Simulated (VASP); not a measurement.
# BBr3 (P6_3/m) in VASP: a series of runs, part 2 of 2

VASP 6.6.1. The steps go on from the part before.

**3. Single point, r2SCAN (functional r2SCAN, strained and moved within the space group)**

POSCAR reads:

```
BBr3
1.0
    6.3986981280      0.0000000000      0.0000000000
   -3.1993490640      5.5414351300      0.0000000000
    0.0000000000      0.0000000000      6.6074482620
B Br
2 6
Direct
    0.3333333333      0.6666666667      0.2500000000
    0.6666666667      0.3333333333      0.7500000000
    0.0425076978      0.3341852253      0.2500000000
    0.7083224724      0.0425076978      0.7500000000
    0.6658147747      0.7083224724      0.2500000000
    0.9574923022      0.6658147747      0.7500000000
    0.2916775276      0.9574923022      0.2500000000
    0.3341852253      0.2916775276      0.7500000000
```

INCAR.step1 reads:

```
  PREC = Accurate
  ENCUT = 520
  ISMEAR = 0
  SIGMA = 0.02
  LREAL = F
  LASPH = T
  NELM = 100
  NBANDS = 34
  GGA = PE
  ALGO = Normal
  EDIFF = 1E-4
  LWAVE = T
  LCHARG = F
```

INCAR.step2 reads:

```
  PREC = Accurate
  ENCUT = 520
  EDIFF = 1E-7
  ISMEAR = 0
  SIGMA = 0.02
  LREAL = F
  LASPH = T
  NELM = 100
  ALGO = Normal
  ISIF = 2
  LWAVE = F
  LCHARG = F
  METAGGA = R2SCAN
  LMIXTAU = T
  NBANDS = 34
  ISTART = 1
```

KPOINTS reads:

```
regular mesh
0
Gamma
  6 6 4
```

Potentials or basis: VASP PAW PBE potentials, release 64 (B, Br).

Started as:

```
$ cat potpaw_PBE.64/B/POTCAR potpaw_PBE.64/Br/POTCAR > POTCAR
$ cp INCAR.step1 INCAR
$ mpirun -np 1 vasp_std > vasp.out
$ cp INCAR.step2 INCAR
$ mpirun -np 1 vasp_std > vasp.out
```

OUTCAR:

```text
PREC = Accurate
   ENCUT = 520
   EDIFF = 1E-7
   ISMEAR = 0
   LREAL = F
   LASPH = T
   NELM = 100
   ISIF = 2
   METAGGA = R2SCAN
   ISTART = 1

 ion  position               nearest neighbor table
   1  0.333  0.667  0.250-   7 2.01   3 2.01   5 2.01
   2  0.667  0.333  0.750-   4 2.01   6 2.01   8 2.01
   3  0.043  0.334  0.250-   1 2.01
   4  0.708  0.043  0.750-   2 2.01
   5  0.666  0.708  0.250-   1 2.01
   6  0.957  0.666  0.750-   2 2.01
   7  0.292  0.957  0.250-   1 2.01
   8  0.334  0.292  0.750-   2 2.01

  LATTYP: Found a hexagonal cell.
 ALAT       =     6.3986981280
 C/A-ratio  =     1.0326238447

  Lattice vectors:

 A1 = (   6.3986981280,   0.0000000000,   0.0000000000)
 A2 = (  -3.1993490640,   5.5414351300,   0.0000000000)
 A3 = (   0.0000000000,   0.0000000000,   6.6074482620)

Analysis of symmetry for initial positions (statically):
=====================================================================
 Subroutine PRICEL returns:
 Original cell was already a primitive cell.

 Routine SETGRP: Setting up the symmetry group for a
 hexagonal supercell.

 Subroutine GETGRP returns: Found 12 space group operations
 (whereof  6 operations were pure point group operations)
 out of a pool of 24 trial point group operations.

The static configuration has the point symmetry S_6 .
 The point group associated with its full space group is C_6h.

Analysis of symmetry for dynamics (positions and initial velocities):
=====================================================================
 Subroutine PRICEL returns:
 Original cell was already a primitive cell.

 Routine SETGRP: Setting up the symmetry group for a
[... 137 lines left out ...]
     AMIX     =   0.40;   BMIX     =  1.00
     AMIX_MAG =   1.60;   BMIX_MAG =  1.00
  volume/ion in A,a.u.               =      29.29       197.63
  Fermi-wavevector in a.u.,A,eV,Ry     =   0.965101  1.823776 12.672733  0.931420
  Thomas-Fermi vector in A             =   2.094789
   LORBIT       =      0    0 simple, 1 ext, 2 COOP (PROOUT), +10 PAW based schemes
   METAGGA = R2SCAN    functional components
   LHFCALC =     F    Hartree Fock is set to
   AEXX    =    0.0000 exact exchange contribution
   IVDW    =     0    specifies the selected vdW correction
   LEPSILON=     F    determine dielectric tensor
   LRPA    =     F    only Hartree local field effects (RPA)
 non-spin polarized calculation
 Gauss-broadening in eV      SIGMA  =   0.02
  energy-cutoff  :      520.00
  volume of cell :      234.29
 maximum number of plane-waves:      6348
   NGX = 23   NGY = 23   NGZ = 25

 number of electron      48.0000000 magnetization

 Free energy of the ion-electron system (eV)
  ---------------------------------------------------
  ext. energy  EPLUGINS =         0.00000000
  ---------------------------------------------------
  free energy    TOTEN  =       -98.12431090 eV

  energy without entropy =      -98.12431090  energy(sigma->0) =      -98.12431090

 E-fermi :  -1.0543     XC(G=0):  -8.3073

 val. band max:       -1.1988965297   @ k =   0.3333   0.3333   0.5000
 cond. band min:       2.7337371595   @ k =   0.0000   0.0000   0.0000
 fundamental gap:      3.9326336893
 Fermi energy:        -1.0543387811

 k-point     1 :       0.0000    0.0000    0.0000
  band No.  band energies     occupation
      1     -16.2117      2.00000
      2     -15.8845      2.00000
      3     -15.0786      2.00000
      4     -15.0786      2.00000
      5     -15.0381      2.00000
      6     -15.0381      2.00000
[... 877 lines left out ...]
     33       7.5801      0.00000
     34       7.5801      0.00000

------------------------ aborting loop because EDIFF is reached ----------------------------------------

  FORCE on cell =-STRESS in cart. coord.  units (eV):
  Direction    XX          YY          ZZ          XY          YZ          ZX
  --------------------------------------------------------------------------------------
  -------------------------------------------------------------------------------------
  Total       -9.4515345     -9.4515345      1.6423337     -0.0000008      0.0000000      0.0000000
  in kB      -64.6346290    -64.6346290     11.2311527     -0.0000056      0.0000000      0.0000000
  external PRESSURE =     -39.3460351 kB  Pullay stress =       0.0000000 kB

 VOLUME and BASIS-vectors are now :
 -----------------------------------------------------------------------------
  energy-cutoff  :      520.00
  volume of cell :      234.29
      direct lattice vectors                 reciprocal lattice vectors
     6.398698128  0.000000000  0.000000000     0.156281790  0.090229334  0.000000000
    -3.199349064  5.541435130  0.000000000     0.000000000  0.180458668  0.000000000
     0.000000000  0.000000000  6.607448262     0.000000000  0.000000000  0.151344356

 POSITION                                       TOTAL-FORCE (eV/Angst)
 -----------------------------------------------------------------------------------
     -0.00000      3.69429      1.65186         0.000000     -0.000000      0.000000
      3.19935      1.84715      4.95559         0.000000     -0.000000     -0.000000
     -0.79718      1.85187      1.65186         0.669510      1.918926      0.000000
      4.39634      0.23555      4.95559        -1.327084      1.539275      0.000000
      1.99418      3.92512      1.65186        -1.996593     -0.379650     -0.000000
      3.99653      3.68957      4.95559        -0.669510     -1.918926     -0.000000
     -1.19700      5.30588      1.65186         1.327084     -1.539275     -0.000000
      1.20517      1.61631      4.95559         1.996593      0.379650      0.000000
 -----------------------------------------------------------------------------------
    total drift:                                0.000000     -0.000000      0.000000

  FREE ENERGIE OF THE ION-ELECTRON SYSTEM (eV)
  ---------------------------------------------------
  free  energy   TOTEN  =       -98.1243108988 eV

  energy  without entropy=      -98.1243108988  energy(sigma->0) =      -98.12431090
```

OSZICAR.step1:

```text
N       E                     dE             d eps       ncg     rms          rms(c)
DAV:   1     0.311502818152E+03    0.31150E+03   -0.19568E+04  1632   0.118E+03
DAV:   2     0.223398854813E+01   -0.30927E+03   -0.29600E+03  2134   0.212E+02
DAV:   3    -0.263211573165E+02   -0.28555E+02   -0.28313E+02  2040   0.725E+01
DAV:   4    -0.267288137659E+02   -0.40766E+00   -0.40652E+00  2046   0.100E+01
DAV:   5    -0.267346558101E+02   -0.58420E-02   -0.58375E-02  1978   0.119E+00    0.138E+01
DAV:   6    -0.265347092861E+02    0.19995E+00   -0.18165E-01  1970   0.181E+00    0.756E+00
DAV:   7    -0.264843261325E+02    0.50383E-01   -0.21396E-01  1958   0.196E+00    0.855E-01
DAV:   8    -0.264858377868E+02   -0.15117E-02   -0.17197E-02  1870   0.586E-01    0.261E-01
DAV:   9    -0.264859634746E+02   -0.12569E-03   -0.87672E-04  2070   0.132E-01    0.731E-02
DAV:  10    -0.264860325275E+02   -0.69053E-04   -0.25735E-04  1416   0.734E-02
   1 F= -.26486033E+02 E0= -.26486033E+02  d E =-.232077E-28
```

Run time: 4.7 min. Hardware: 1 thread of Intel Xeon 6975P-C (Granite Rapids), shared host; peak memory 0.46 GiB.

Results:

```yaml
Free_energy: -98.1243 eV
Pressure: -3.9 GPa
Largest_force: 2.032 eV/Å
Band_gap_on_the_k_mesh: 3.93 eV, indirect (least direct gap 4.05 eV)
```

Forces in eV/Å, atoms in the order of the input:
```
B    0.000  0.000  0.000
B    0.000  0.000  0.000
Br   0.670  1.919  0.000
Br  -1.327  1.539  0.000
Br  -1.997 -0.380  0.000
Br  -0.670 -1.919  0.000
Br   1.327 -1.539  0.000
Br   1.997  0.380  0.000
```

Caveat: the PAW data sets were made with another functional, which shifts forces and pressure a little. A k mesh can miss the band edges.
